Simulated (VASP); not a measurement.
Input of a VASP 6.6.1 run:

Contents of INCAR:

```
SYSTEM = LiZn3
PREC = Accurate
ENCUT = 520
EDIFF = 1E-7
ISMEAR = -1
SIGMA = 0.1
LREAL = .False.
LASPH = .True.
NELM = 100
ALGO = Normal
ISIF = 2
LWAVE = .False.
LCHARG = .True.
GGA = PS
LELF = .True.
LVHAR = .True.
NBANDS = 28
```

Contents of KPOINTS:

```
Automatic mesh
0
Gamma
  7 7 7
  0 0 0
```

File POSCAR:

```
LiZn3
1.0
    0.0000000000      3.0111111900      3.0111111900
    3.0111111900      0.0000000000      3.0111111900
    3.0111111900      3.0111111900      0.0000000000
Li Zn
1 3
Direct
    0.0000000000      0.0000000000      0.0000000000
    0.2499999992      0.2499999992      0.2499999992
    0.7499999992      0.7499999992      0.7499999992
    0.5000000000      0.5000000000      0.5000000000
```

Potentials or basis: VASP PAW PBE potentials, release 64 (Li_sv, Zn).

Command:

```bash
$ cat potpaw_PBE.64/Li_sv/POTCAR potpaw_PBE.64/Zn/POTCAR > POTCAR
$ mpirun -np 1 vasp_std > vasp.out
```

What does it give for the band gap on the k mesh?

None (metal or under the smearing width).

Timing: the PBEsol single point behind this (4 atoms in its input) took 18 s of wall time on one MPI rank of Intel Xeon 6975P-C (Granite Rapids). The host was shared, so the time is rough.
